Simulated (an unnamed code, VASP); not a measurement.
# CaRhO3 in two plane-wave programs

Aim: how closely do two programs agree when they are given the same cell, functional and k mesh? The cell is taken from a series of VASP runs on this material, whose earlier steps may have relaxed, scaled or displaced it; both programs get it as it stands.

Method: plane waves, with VASP 6.6.1 beside it; single point at PBE, DFT+U, in the unnamed code.

## (1) The starting structure

It takes space group Cmcm (No. 63, orthorhombic). Conventional cell: a = 3.113 Å, b = 9.802 Å, c = 7.298 Å, α = 90.00°, β = 90.00°, γ = 90.00°. Nearest to Ca lie 8 O at 2.31 to 2.51 Å. Rh has 6 O at 1.97 to 2.03 Å nearest. Nearest to O lie 2 Rh at 1.97 Å and 2 Ca at 2.31 Å. O has 2 Rh at 2.03 Å and 3 Ca at 2.44 to 2.51 Å nearest. Farther neighbours and most contacts between anions are not listed.

## (2) the unnamed code: single point, PBE, DFT+U

The unnamed code runs on its default PAW (the set named soft_2) files.

With cell and atoms fixed, the geometry can't cause a difference; cores, projectors, grids and the points listed under the comparison can.

input.yaml reads:

```yaml
crystal:
  lattice:
    - [3.1131418206, -9.8019218718, 0.0]
    - [3.1131418206, 0.0, 0.0]
    - [1.5565709103, -4.9009609359, 7.2975860801]
  atoms:
    - { symbol: Ca, position: [0.12483703, 0.25016297, 0.25] }
    - { symbol: Ca, position: [0.62483703, 0.25016297, 0.25] }
    - { symbol: Ca, position: [0.37516297, 0.74983703, 0.75] }
    - { symbol: Ca, position: [0.87516297, 0.74983703, 0.75] }
    - { symbol: Rh, position: [0.75, 0.0, 0.5], spin: 1.0 }
    - { symbol: Rh, position: [0.25, 0.0, 0.5], spin: -1.0 }
    - { symbol: Rh, position: [0.0, 0.0, 0.0], spin: 1.0 }
    - { symbol: Rh, position: [0.5, 0.0, 0.0], spin: -1.0 }
    - { symbol: O, position: [0.45050895, 0.92449105, 0.25] }
    - { symbol: O, position: [0.95050895, 0.92449105, 0.25] }
    - { symbol: O, position: [0.04949105, 0.07550895, 0.75] }
    - { symbol: O, position: [0.54949105, 0.07550895, 0.75] }
    - { symbol: O, position: [0.649509125, 0.62658867, 0.44780441] }
    - { symbol: O, position: [0.149509125, 0.62658867, 0.44780441] }
    - { symbol: O, position: [0.850490875, 0.37341133, 0.55219559] }
    - { symbol: O, position: [0.350490875, 0.37341133, 0.55219559] }
    - { symbol: O, position: [0.847313535, 0.62658867, 0.05219559] }
    - { symbol: O, position: [0.347313535, 0.62658867, 0.05219559] }
    - { symbol: O, position: [0.652686465, 0.37341133, 0.94780441] }
    - { symbol: O, position: [0.152686465, 0.37341133, 0.94780441] }
hamiltonian:
  xc: pbe
  pseudopotentials: { kind: paw }
  hubbard: { sites: [{ species: Rh, l: d, u_eff: 2.0 }] }
magnetization:
  spin_polarized: true
kpoints:
  mp_grid: { grid: [8, 8, 8] }
scf:
  occupations: { method: fermi_dirac, width: 0.05 }
  n_extra_bands: 13
output:
  forces: true
  stress: true
  eigenvalues: true
```

Run with:

```console
dft run input.yaml --threads 8 --pin off --max-ram 18432MiB --backend cpu --events-out ev --progress --plain --runs-dir out
```

Numbers of over 12 decimals in the logs are rounded to 6 here.

The program printed:

```text
Ca: projections on atomic orbitals take those of the free atom [Ne] 3s2 3p6 4s2, of charge +0.00 (hamiltonian.pseudopotentials.projection_atoms); the dataset's partial waves leave at most 2.9e-7 of an orbital's norm unspanned inside its sphere
Rh: projections on atomic orbitals take those of the free atom [Ar 3d10] 4s2 4p6 4d8 5s1, of charge +0.00 (hamiltonian.pseudopotentials.projection_atoms); the dataset's partial waves leave at most 8.9e-6 of an orbital's norm unspanned inside its sphere
O: projections on atomic orbitals take those of the free atom [He] 2s2 2p4, of charge +0.00 (hamiltonian.pseudopotentials.projection_atoms); the dataset's partial waves leave at most 1.9e-8 of an orbital's norm unspanned inside its sphere
scf.n_extra_bands = 13 over 90 filled bands (N_el = 180.0): the run solves 103 bands
Engine: dft, aarch64-unknown-linux-gnu
Pseudopotentials: kind: paw
Pseudopotential: Ca, paw, valence charge 10, recommended cutoff 420 eV (normal), Ca.paw
Pseudopotential: Rh, paw, valence charge 17, recommended cutoff 420 eV (normal), Rh.paw
Pseudopotential: O, paw, valence charge 6, recommended cutoff 420 eV (normal), O.paw
Functional definition: PBE
  parameter kappa = 0.804
  parameter beta = 0.066725
  exchange = pbe_x(kappa = kappa, mu = beta*pi^2/3)
  correlation = pbe_c(beta = beta)
Crystal: 20 atoms, lattice volume = 222.684 Å³
Basis set: ecut = 420 eV, 4369 PW (Γ), exchange–correlation on 144×48×120 points (8 copies of the dense FFT grid, shifted against one another)
Bands: 103, of which v1, the nominal top of the filled ones, is band 90 counted from 1 (89 counted from 0)
Symmetry: 4 space group operations
Space group: Imm2 (ITA 44), of the structure as read, at distance tolerance 6.1e-5 Å
Magnetic group: BNS 44.234 (UNI 332), of the structure as read, at distance tolerance 6.1e-5 Å
k-points: 95 of 512 (time reversal used)
Non-local potential: Ca, projectors of the file, l = 0: 3, l = 1: 2, l = 2: 2
Non-local potential: Rh, projectors of the file, l = 0: 3, l = 1: 2, l = 2: 2, l = 3: 1
Non-local potential: O, projectors of the file, l = 0: 2, l = 1: 2, l = 2: 1
PAW form: soft (Blöchl's): semilocal exchange-correlation on the pseudo side does not see the compensation charge
PAW one-centre angular grid: Ca, 110 points (default); XC on 64 Gauss nodes
PAW one-centre angular grid: Rh, 590 points (default); XC on 64 Gauss nodes
PAW one-centre angular grid: O, 110 points (default); XC on 64 Gauss nodes
Initial density: superposition of atomic densities (chi_scale 0.1, normalization cell, long waves kept (reshape's long-wave potential 0.05 eV rms))
Starting moments: Σ|m| = 4 μB on 4 of 20 sites
Starting magnetic order: antiferromagnet; a translation exchanges its spin sublattices: spin-degenerate at every k-point
Initial wavefunctions: pseudopotential atomic-orbital guess
Functional: x = pbe(κ = 0.804, μ = 0.219515), c = pbe(β = 0.066725)
SCF iter   1: F=—  HF=-39701.494395 eV  |F-HF|=—  |Δ(HF+E_count)|=         —  Δρ=7.79e-2 (↑7.79e-2 ↓7.79e-2)  dr2=9.12e1  dr2_m=7.83e-1  M=0.000 μB ∫|m|=4.089 μB  β_m=0.30  ethr=3.10e-3  ⟨swp⟩=11.0  Hψ=48344  notcnv=0  defer=17
preconditioner: auto → Kerker (q_TF=auto, 2.633 Å⁻¹)  [metal: Δε(μ)=0.005 eV  Ē_g=11.963 eV  σ=0.050 eV  W_gap=0.03  n_scr=66 (ndim 8)  ℏωp=29.4 eV  f_vac=0.000  D(μ)=11.43/eV (n_scr^D=110)]
spin=Collinear: Kerker preconditioning applied to the charge; magnetization (m = ρ↑ − ρ↓) channel mixes plain (no charge-response kernel on spin).
SCF iter   2: F=—  HF=-39692.738175 eV  |F-HF|=—  |Δ(HF+E_count)|=    8.76e0  Δρ=4.89e-2 (↑4.89e-2 ↓4.89e-2)  dr2=3.04e1  dr2_m=5.49e-1  M=0.000 μB ∫|m|=3.861 μB  β_m=0.30  ethr=3.10e-3  ⟨swp⟩=4.4  Hψ=21168  notcnv=0  defer=233
SCF iter   3: F=—  HF=-39687.788794 eV  |F-HF|=—  |Δ(HF+E_count)|=    4.95e0  Δρ=2.42e-2 (↑2.42e-2 ↓2.42e-2)  dr2=5.43e0  dr2_m=3.37e-1  M=0.000 μB ∫|m|=3.686 μB  β_m=0.30  ethr=3.10e-3  ⟨swp⟩=4.1  Hψ=20113  notcnv=0  defer=375
SCF iter   4: F=—  HF=-39686.525800 eV  |F-HF|=—  |Δ(HF+E_count)|=    1.26e0  Δρ=1.59e-2 (↑1.59e-2 ↓1.59e-2)  dr2=7.54e-1  dr2_m=2.11e-1  M=0.000 μB ∫|m|=3.661 μB  β_m=0.30  ethr=3.02e-3  ⟨swp⟩=3.5  Hψ=18655  notcnv=0  defer=374
SCF iter   5: F=—  HF=-39686.567147 eV  |F-HF|=—  |Δ(HF+E_count)|=   4.13e-2  Δρ=1.08e-2 (↑1.08e-2 ↓1.08e-2)  dr2=4.06e-1  dr2_m=1.29e-1  M=0.000 μB ∫|m|=3.636 μB  β_m=0.30  ethr=4.19e-4  ⟨swp⟩=4.0  Hψ=13683  notcnv=0  defer=315
SCF iter   6: F=—  HF=-39686.553128 eV  |F-HF|=—  |Δ(HF+E_count)|=   1.40e-2  Δρ=7.08e-3 (↑7.08e-3 ↓7.08e-3)  dr2=8.98e-2  dr2_m=8.31e-2  M=0.000 μB ∫|m|=3.604 μB  β_m=0.30  ethr=2.26e-4  ⟨swp⟩=2.8  Hψ=16992  notcnv=0  defer=314
SCF iter   7: F=—  HF=-39686.589265 eV  |F-HF|=—  |Δ(HF+E_count)|=   3.61e-2  Δρ=5.23e-3 (↑5.23e-3 ↓5.23e-3)  dr2=2.61e-2  dr2_m=5.03e-2  M=0.000 μB ∫|m|=3.604 μB  β_m=0.30  ethr=4.99e-5  ⟨swp⟩=2.0  Hψ=15079  notcnv=0  defer=313
SCF iter   8: F=—  HF=-39686.616752 eV  |F-HF|=—  |Δ(HF+E_count)|=   2.75e-2  Δρ=4.12e-3 (↑4.12e-3 ↓4.12e-3)  dr2=4.99e-3  dr2_m=3.28e-2  M=0.000 μB ∫|m|=3.591 μB  β_m=0.30  ethr=1.45e-5  ⟨swp⟩=2.1  Hψ=14419  notcnv=0  defer=313
Mixer restart at iter 8: flushing history
spin-set hold released at iteration 8 (site moments contracting): the magnetisation degrees of freedom join the quasi-Newton model from the next iteration; the mixer history was flushed
SCF iter   9: F=—  HF=-39686.631905 eV  |F-HF|=—  |Δ(HF+E_count)|=   1.52e-2  Δρ=3.28e-3 (↑3.28e-3 ↓3.28e-3)  dr2=3.39e-3  dr2_m=2.08e-2  M=0.000 μB ∫|m|=3.583 μB  β_m=0.63  ethr=2.77e-6  ⟨swp⟩=2.3  Hψ=14060  notcnv=0  defer=313
SCF iter  10: F=—  HF=-39686.653952 eV  |F-HF|=—  |Δ(HF+E_count)|=   2.20e-2  Δρ=5.79e-4 (↑5.79e-4 ↓5.79e-4)  dr2=9.23e-4  dr2_m=4.54e-4  M=0.000 μB ∫|m|=3.561 μB  β_m=0.76  ethr=1.88e-6  ⟨swp⟩=2.4  Hψ=18530  notcnv=0  defer=313
SCF iter  11: F=—  HF=-39686.654301 eV  |F-HF|=—  |Δ(HF+E_count)|=   3.48e-4  Δρ=3.41e-4 (↑3.41e-4 ↓3.41e-4)  dr2=9.14e-4  dr2_m=7.44e-5  M=0.000 μB ∫|m|=3.555 μB  β_m=0.73  ethr=5.13e-7  ⟨swp⟩=2.2  Hψ=15660  notcnv=0  defer=311
SCF iter  12: F=—  HF=-39686.654244 eV  |F-HF|=—  |Δ(HF+E_count)|=   5.66e-5  Δρ=9.55e-5 (↑9.55e-5 ↓9.55e-5)  dr2=9.92e-5  dr2_m=6.03e-6  M=0.000 μB ∫|m|=3.553 μB  β_m=0.86  ethr=5.08e-7  ⟨swp⟩=2.0  Hψ=13638  notcnv=0  defer=311
SCF iter  13: F=—  HF=-39686.654253 eV  |F-HF|=—  |Δ(HF+E_count)|=   8.83e-6  Δρ=7.85e-5 (↑7.85e-5 ↓7.85e-5)  dr2=7.66e-5  dr2_m=1.02e-6  M=0.000 μB ∫|m|=3.553 μB  β_m=0.82  ethr=5.51e-8  ⟨swp⟩=2.1  Hψ=14421  notcnv=0  defer=310
SCF iter  14: F=—  HF=-39686.654248 eV  |F-HF|=—  |Δ(HF+E_count)|=   5.25e-6  Δρ=4.28e-5 (↑4.28e-5 ↓4.28e-5)  dr2=1.97e-5  dr2_m=7.45e-7  M=0.000 μB ∫|m|=3.552 μB  β_m=0.90  ethr=4.25e-8  ⟨swp⟩=2.0  Hψ=12443  notcnv=0  defer=310
SCF iter  15: F=—  HF=-39686.654246 eV  |F-HF|=—  |Δ(HF+E_count)|=   1.12e-6  Δρ=1.80e-5 (↑1.80e-5 ↓1.80e-5)  dr2=4.72e-6  dr2_m=8.37e-8  M=0.000 μB ∫|m|=3.552 μB  β_m=0.87  ethr=1.10e-8  ⟨swp⟩=2.0  Hψ=13377  notcnv=0  defer=310
SCF iter  16: F=—  HF=-39686.654246 eV  |F-HF|=—  |Δ(HF+E_count)|=   3.60e-7  Δρ=1.23e-5 (↑1.23e-5 ↓1.23e-5)  dr2=1.26e-6  dr2_m=3.23e-8  M=0.000 μB ∫|m|=3.553 μB  β_m=0.77  ethr=2.62e-9  ⟨swp⟩=2.0  Hψ=14147  notcnv=0  defer=310
SCF iter  17: F=-39686.654246 eV  HF=-39686.654246 eV  |F-HF|=5.69e-8  |Δ(HF+E_count)|=   1.95e-7  Δρ=2.54e-6 (↑2.54e-6 ↓2.54e-6)  dr2=8.53e-8  dr2_m=1.85e-9  M=0.000 μB ∫|m|=3.553 μB  ethr=5.56e-11  ⟨swp⟩=14.5  Hψ=45062  notcnv=0
SCF 1 converged in 17 iterations: F = -39686.654246 eV  dr2 = 8.53e-8
  greatest PAW one-centre occupation: 1.000 electrons in one spin orbital (limit 2), on the Rh atom at site 7 (counted from 0), in its partial waves of l = 0
SCF converged after 17 iterations
Magnetization: 0.0000 μB (90.0000 up, 90.0000 down)
Absolute magnetization: 3.5119 μB (∫|ρ↑−ρ↓|, with the PAW one-centre terms)
Spin contamination: 1.6094 ħ² per cell (⟨S²⟩ above its minimum at these occupations)
Per-site moments (μB) at R_I (Å): [(0.00622355, 0.953468), (-0.00622355, 0.953468), (2.156378462353468e-17, 0.953468), (-1.295577259239345e-17, 0.953468), (0.419495, 0.812135), (-0.419495, 0.812135), (0.419495, 0.812135), (-0.419495, 0.812135), (-0.170688, 0.812135), (0.170688, 0.812135), (-4.155552572780213e-17, 0.812135), (3.486419105800523e-17, 0.812135), (0.107981, 0.836024), (-0.107981, 0.836024), (0.084662, 0.836024), (-0.084662, 0.836024), (0.107981, 0.836024), (-0.107981, 0.836024), (-0.084662, 0.836024), (0.084662, 0.836024)]
Free energy (F): -39686.654246 eV
Harris-Foulkes:  -39686.654246 eV  (|F-HF|=5.69e-8)
Internal energy: -39686.593837 eV  (E = F + TS)
E sigma→0 (E₀):  -39686.624042 eV
Entropy (-TS):   -0.060408 eV (-3.020 meV/atom)
Fermi energy:    11.413305 eV
--- Per-component energies (eV) ---
  E_band       = -1216.333553
  E_kinetic    = 5504.142531
  E_local      = -14842.992912  (includes V_loc(G=0)·N_el)
  E_nonlocal   = 2243.904629
  E_hartree    = 5293.934620
  E_xc         = -2323.244282
  E_vxc        = -2930.865959  (∫ρ·V_xc dr)
  E_hubbard    = 5.588662  (on-site DFT+U / exact-exchange correction)
  E_vhub       = -18.272159  (the Hubbard potential's part of the band-sum identity)
  E_paw        = -19671.301763  (= ΣΔE_a)
  E_vpaw       = -1760.157490  (= ΣTr[D̂ρ^β])
  E_aug_tail   = 0.033982  (compensation charges beyond the density's cutoff)
  E_ewald      = -15896.659306
  E_smearing   = -0.060408  (= −TS)
  E_closure    = -0.000000  (closes the sum)
  Σ components = -39686.654246   (vs F -39686.654246, Δ=0.00e0)
--- Forces (eV/Å), atoms counted from 1 ---
  atom   1  Ca    -0.00000000    -0.01619458    -0.00000000
  atom   2  Ca    -0.00000000    -0.01619458    -0.00000000
  atom   3  Ca     0.00000000    -0.03326585     0.00000000
  atom   4  Ca     0.00000000    -0.03326585    -0.00000000
  atom   5  Rh     0.00000000     0.01509848    -0.01662300
  atom   6  Rh     0.00000000     0.01509848    -0.01662300
  atom   7  Rh    -0.00000000     0.01509848     0.01662300
  atom   8  Rh    -0.00000000     0.01509848     0.01662300
  atom   9  O      0.00000000    -0.09032986    -0.00000000
  atom  10  O      0.00000000    -0.09032986    -0.00000000
  atom  11  O     -0.00000000     0.19288285     0.00000000
  atom  12  O     -0.00000000     0.19288285    -0.00000000
  atom  13  O      0.00000000     0.20708928    -0.10154713
  atom  14  O      0.00000000     0.20708928    -0.10154713
  atom  15  O     -0.00000000    -0.24863020     0.02508612
  atom  16  O     -0.00000000    -0.24863020     0.02508612
  atom  17  O     -0.00000000     0.20708928     0.10154713
  atom  18  O     -0.00000000     0.20708928     0.10154713
  atom  19  O      0.00000000    -0.24863020    -0.02508612
  atom  20  O      0.00000000    -0.24863020    -0.02508612
  max |Σ_I F_I| component: 4.15e-4 eV/Å
--- Stress (GPa, compression-positive) ---
        5.002926       0.000000      -0.000000
        0.000000       4.563944       0.000000
       -0.000000       0.000000       3.852843
  P = ⅓ Tr σ = 4.4732 GPa (44.732 kbar)
--- Band table (eV; the first three rows and the last of 190) ---
  k-point 0 ↑: bands = [... 86 lower, 10.9450, 11.0469, 11.0647, 11.4571, 11.5189, 11.8852, 13.7554, 14.2904, ... 9 higher]
  k-point 1 ↑: bands = [... 86 lower, 11.0191, 11.0715, 11.1783, 11.4802, 11.5278, 11.8671, 13.7684, 14.0353, ... 9 higher]
  k-point 2 ↑: bands = [... 86 lower, 11.0830, 11.1209, 11.2806, 11.5038, 11.5606, 11.8450, 13.6681, 13.8718, ... 9 higher]
  k-point 94 ↓: bands = [... 86 lower, 10.4633, 10.4740, 11.0389, 11.0676, 11.9023, 12.0468, 13.6644, 13.7124, ... 9 higher]
Occupation matrices written to <dir>
```

Run time: 2.2 min. Hardware: 8 threads of Arm Neoverse N1, shared host; peak memory 3.6 GiB.

The run ends at a pressure of 4.47 GPa, with forces up to 0.25 eV/Å.

(Continued in part 2 of 2.)

[Lines on the potential files, build, host, timing and source positions are cut from VASP's logs without a mark.]

[Logs are printed without paths, hosts, clocks, repeated set-up lines and the standing remarks that a program may print on its own settings, such as how far it seeks lower states.]

[Hosts, paths, dates, database ids (printed as entryN), source tags and the programs' standing remarks are cut or masked in the printed files.]
